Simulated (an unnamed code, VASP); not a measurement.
# PtSeS: VASP beside the unnamed code, part 2 of 2

Aim: how closely do two programs agree when they are given the same cell, functional and k mesh? Of the first pair: The structure shown is the start of the unnamed-code relaxation below; VASP solves that cell, so the two are compared at the walk's first step.

VASP 6.6.1 and the unnamed code.

So far: Starting point; the unnamed code: relaxation, LDA; VASP: single point, LDA, start cell, pair 1.

## 3. VASP: single point, LDA, start cell, pair 1 (continued)

Level of this step: LDA; plane waves and PAW (Pt, Se, S) (VASP).

Numbers of over 12 decimals in the logs are rounded to 6 here.

From OUTCAR (step 3):

```text
ion  position               nearest neighbor table
   1  0.333  0.667  0.323-   3 2.41   2 2.41   3 2.41   2 2.41   2 2.41   3 2.41
   2  0.667  0.333  0.281-   1 2.41   1 2.41   1 2.41
   3  0.000  0.000  0.366-   1 2.41   1 2.41   1 2.41

  LATTYP: Found a hexagonal cell.
 ALAT       =     3.5902930000
 C/A-ratio  =     7.9882761658

 Subroutine GETGRP returns: Found  6 space group operations
 (whereof  6 operations were pure point group operations)

The static configuration has the point symmetry C_3v.

 Found      8 irreducible k-points:

   k-points           NKPTS =      8   k-points in BZ     NKDIM =      8   number of bands    NBANDS=     17

   dimension x,y,z NGX =    24 NGY =   24 NGZ =  192
   dimension x,y,z NGXF=    48 NGYF=   48 NGZF=  384

   ENCUT  =  400.0 eV  29.40 Ry    5.42 a.u.   5.85  5.85 46.77*2*pi/ulx,y,z

   NELECT =      22.0000    total number of electrons

 k-points in reciprocal lattice and weights: Automatic mesh
   0.00000000  0.00000000  0.00000000       0.020
   0.14285714 -0.00000000  0.00000000       0.122
   0.28571429 -0.00000000  0.00000000       0.122
   0.42857143  0.00000000  0.00000000       0.122
   0.14285714  0.14285714  0.00000000       0.122
   0.28571429  0.14285714  0.00000000       0.245
   0.42857143  0.14285714  0.00000000       0.122
   0.28571429  0.28571429  0.00000000       0.122

 dipolmoment           0.000000      0.000000      0.039210 electrons x Angstroem

 average (electrostatic) potential at core
       1 -78.4376       2 -68.3322       3 -95.6485

 E-fermi :  -3.2184

 k-point     1 :       0.0000    0.0000    0.0000
  band No.  band energies     occupation
    ...
      7      -7.2705      2.00000
      8      -5.0653      2.00000
      9      -4.8043      2.00000
     10      -4.2666      2.00000
     11      -4.2666      2.00000
     12      -0.6992      0.00000
     13      -0.6992      0.00000
     14       0.8723      0.00000
     15       1.4345      0.00000
     16       1.8734      0.00000
    ...

 k-point     2 :       0.1429   -0.0000    0.0000
  band No.  band energies     occupation
    ...
      7      -7.4346      2.00000
      8      -5.8385      2.00000
      9      -4.4153      2.00000
     10      -4.2521      2.00000
     11      -4.1806      2.00000
     12      -1.9225      0.00000
     13      -1.0317      0.00000
     14       1.4057      0.00000
     15       2.1154      0.00000
     16       2.3280      0.00000
    ...

 k-point     3 :       0.2857   -0.0000    0.0000
  band No.  band energies     occupation
    ...
      7      -7.5196      2.00000
      8      -6.4083      2.00000
      9      -4.9343      2.00000
     10      -4.7546      2.00000
     11      -4.3583      2.00000
     12      -2.3535      0.00000
     13      -1.1963      0.00000
     14       1.4857      0.00000
     15       2.4991      0.00000
     16       3.0911      0.00000
    ...

  Total        1.3883955      1.3883956      1.3217993      0.0000002      0.0000000      0.0000000
  in kB        6.9478495      6.9478498      6.6145869      0.0000011      0.0000000      0.0000000
  external PRESSURE =       6.8367621 kB  Pullay stress =       0.0000000 kB

  energy-cutoff  :      400.00
  volume of cell :      320.16
      direct lattice vectors                 reciprocal lattice vectors
     3.590293000  0.000000000  0.000000000     0.278528800  0.160808630  0.000000000
    -1.795146000  3.109285000  0.000000000     0.000000000  0.321617349  0.000000000
     0.000000000  0.000000000 28.680252000     0.000000000  0.000000000  0.034867197

 POSITION                                       TOTAL-FORCE (eV/Angst)
 -----------------------------------------------------------------------------------
     -0.00000      2.07286      9.26550        -0.000000     -0.000000      1.400444
      1.79515      1.03643      8.04544         0.000000      0.000000     -1.251773
      0.00000      0.00000     10.48556         0.000000      0.000000     -0.148672
 -----------------------------------------------------------------------------------
    total drift:                                0.000299      0.000278      0.000051

  FREE ENERGIE OF THE ION-ELECTRON SYSTEM (eV)
  ---------------------------------------------------
  free  energy   TOTEN  =       -17.2832393549 eV

  energy  without entropy=      -17.2832393375  energy(sigma->0) =      -17.28323935

 vacuum level on the upper side and lower side of the slab         2.464         1.830

 total charge
# of ion       s       p       d       tot
------------------------------------------
    1        0.722   0.816   8.060   9.598
    2        1.478   2.314   0.083   3.874
    3        1.359   2.268   0.000   3.627
--------------------------------------------------
tot          3.558   5.398   8.143  17.099

[... 3 further parts left out ...]
```

## 4. Differences

Known differences besides the potentials themselves: the two LDA forms differ slightly; the unnamed code cuts the interaction across the vacuum, VASP repeats the sheet with a dipole correction (LDIPOL); the data sets hold 40 valence electrons in the unnamed code (on its default PAW (the set named soft_2) files) and 22 in VASP; the cutoff is 420 eV in the unnamed code and 400 eV in VASP; VASP's log shows a relativistic correction to its local exchange, the unnamed code's none. Total energies have different zeros and are not compared.

Forces (eV/Å; atoms numbered as in POSCAR):

```tsv
atom	unnamed code x, y, z	VASP x, y, z
Pt1	0.000, 0.000, 1.352	0.000, 0.000, 1.400
Se2	0.000, 0.000, -1.195	0.000, 0.000, -1.252
S3	0.000, 0.000, -0.157	0.000, 0.000, -0.149
```

The forces differ by 25 meV/Å r.m.s., which is 4.0 % of the r.m.s. force of 0.628 eV/Å (both taken over all components). Where the cell holds vacuum, a pressure given here is an average over it and none of the material.

## 5. The unnamed code: relaxation, LDA

This run makes the geometry at which the two programs are then compared.

The structure compared here is the end of the unnamed-code relaxation.

This is the run of step 2 again, met here at its other cell.

## 6. VASP: single point, LDA, relaxed cell, pair 2

The same cell, functional (in two slightly different forms), mesh and smearing now go to VASP, with its own data sets.

Input file INCAR:

```
SYSTEM = PtSeS
PREC = Accurate
ENCUT = 400
EDIFF = 1E-06
NELM = 120
ISMEAR = -1
SIGMA = 0.05
LREAL = .FALSE.
ALGO = Normal
GGA = CA
NBANDS = 17
LASPH = .TRUE.
LORBIT = 11
LWAVE = .FALSE.
LCHARG = .FALSE.
ISIF = 2
LDIPOL = .TRUE.
IDIPOL = 3
DIPOL = 0.5 0.5 0.323
LVHAR = .TRUE.
GGA_COMPAT = .FALSE.
EFERMI = MIDGAP
NELMDL = -8
```

Input file POSCAR:

```
PtSeS
1.0
    3.5898839859      0.0000000029      0.0000000000
   -1.7949419954      3.1089307270      0.0000000000
    0.0000000000      0.0000000000     28.6802522597
Pt Se S
1 1 1
Direct
    0.3333333333      0.6666666667      0.3246427297
    0.6666666667      0.3333333333      0.2785156322
    0.0000000000      0.0000000000      0.3660276741
```

Input file KPOINTS:

```
Automatic mesh
0
Gamma
7 7 1
0 0 0
```

PAW data sets: Pt, Se and S (LDA family, release 64).

The run is started by

```
$ mpirun -np 1 vasp_std
```

What it wrote:

```text
[... set-up lines as in an earlier step ...]
 entering main loop
       N       E                     dE             d eps       ncg     rms          rms(c)
DAV:   1     0.162201062474E+03    0.16220E+03   -0.61987E+03   272   0.745E+02
DAV:   2    -0.105237632070E+01   -0.16325E+03   -0.15521E+03   458   0.155E+02
DAV:   3    -0.182389833351E+02   -0.17187E+02   -0.17100E+02   328   0.659E+01
DAV:   4    -0.185124135813E+02   -0.27343E+00   -0.27304E+00   373   0.993E+00
[...]
DAV:  23    -0.173502044232E+02   -0.13064E-05   -0.39214E-08   298   0.866E-04    0.453E-04
DAV:  24    -0.173502058892E+02   -0.14660E-05   -0.28738E-08   283   0.548E-04    0.237E-04
DAV:  25    -0.173502065939E+02   -0.70466E-06   -0.12556E-08   290   0.337E-04
   1 F= -.17350207E+02 E0= -.17350207E+02  d E =-.648321E-07
```

From OUTCAR (step 6):

```text
  Total        0.0758395      0.0758395      0.0481917      0.0000000      0.0000000      0.0000000
  in kB        0.3796047      0.3796047      0.2412174      0.0000000      0.0000000      0.0000000
  external PRESSURE =       0.3334756 kB  Pullay stress =       0.0000000 kB

 POSITION                                       TOTAL-FORCE (eV/Angst)
 -----------------------------------------------------------------------------------
     -0.00000      2.07262      9.31084        -0.000000     -0.000000      0.032430
      1.79494      1.03631      7.98790         0.000000      0.000000     -0.044643
      0.00000      0.00000     10.49777        -0.000000     -0.000000      0.012213
 -----------------------------------------------------------------------------------
    total drift:                               -0.000000      0.000000      0.000070

  FREE ENERGIE OF THE ION-ELECTRON SYSTEM (eV)
  ---------------------------------------------------
  free  energy   TOTEN  =       -17.3502065939 eV

  energy  without entropy=      -17.3502065290  energy(sigma->0) =      -17.35020656

[... 1 part as in an earlier step ...]

[... 2 further parts left out ...]
[key lines of the parts left out:]
E-fermi :  -3.2137
```

## 7. Differences

What differs besides the data sets and the points named for the pairs above, as far as they apply: the data sets hold 40 valence electrons in the unnamed code (on its default PAW (the set named soft_2) files) and 22 in VASP. Total energies have different zeros and are not compared.

Both answers:

```tsv
quantity	unnamed code	VASP	difference
gap on the k mesh (eV)	1.624	1.623	+0.001
```

The largest component of a force difference here is 48 meV/Å. A gap on the mesh is an upper bound, since the band edges may lie between its points; neither run holds spin-orbit coupling, which can move the band edges of a compound of Pt. Where the cell holds vacuum, a pressure given here is an average over it and none of the material.

## 8. Outcome

* r.m.s. force difference (single point, LDA, start cell, pair 1): 4.0 % of the r.m.s. force
* r.m.s. force difference (single point, LDA, relaxed cell, pair 2): 21 meV/Å

In words: The r.m.s. force difference is 21 meV/Å (single point, LDA, relaxed cell, pair 2), beyond the 12 meV/Å picked in this series as the mark of a large difference. The data sets hold unlike numbers of valence electrons (40 in the unnamed code and 22 in VASP), so part of the differences may come from the potentials. What causes the difference of the single point, LDA, start cell, pair 1 pair stays open here. What causes the difference of the single point, LDA, relaxed cell, pair 2 pair stays open here. Such differences can come from data sets, numerical settings and the points named under the comparisons, not from the functional's error against experiment.

[Lines on the potential files, build, host, timing and source positions are cut from VASP's logs without a mark.]

[Logs are printed without paths, hosts, clocks, repeated set-up lines and the standing remarks that a program may print on its own settings, such as how far it seeks lower states.]

[Hosts, paths, dates, database ids (printed as entryN), source tags and the programs' standing remarks are cut or masked in the printed files.]

[VASP runs that did not converge can be left out without a line of their own.]
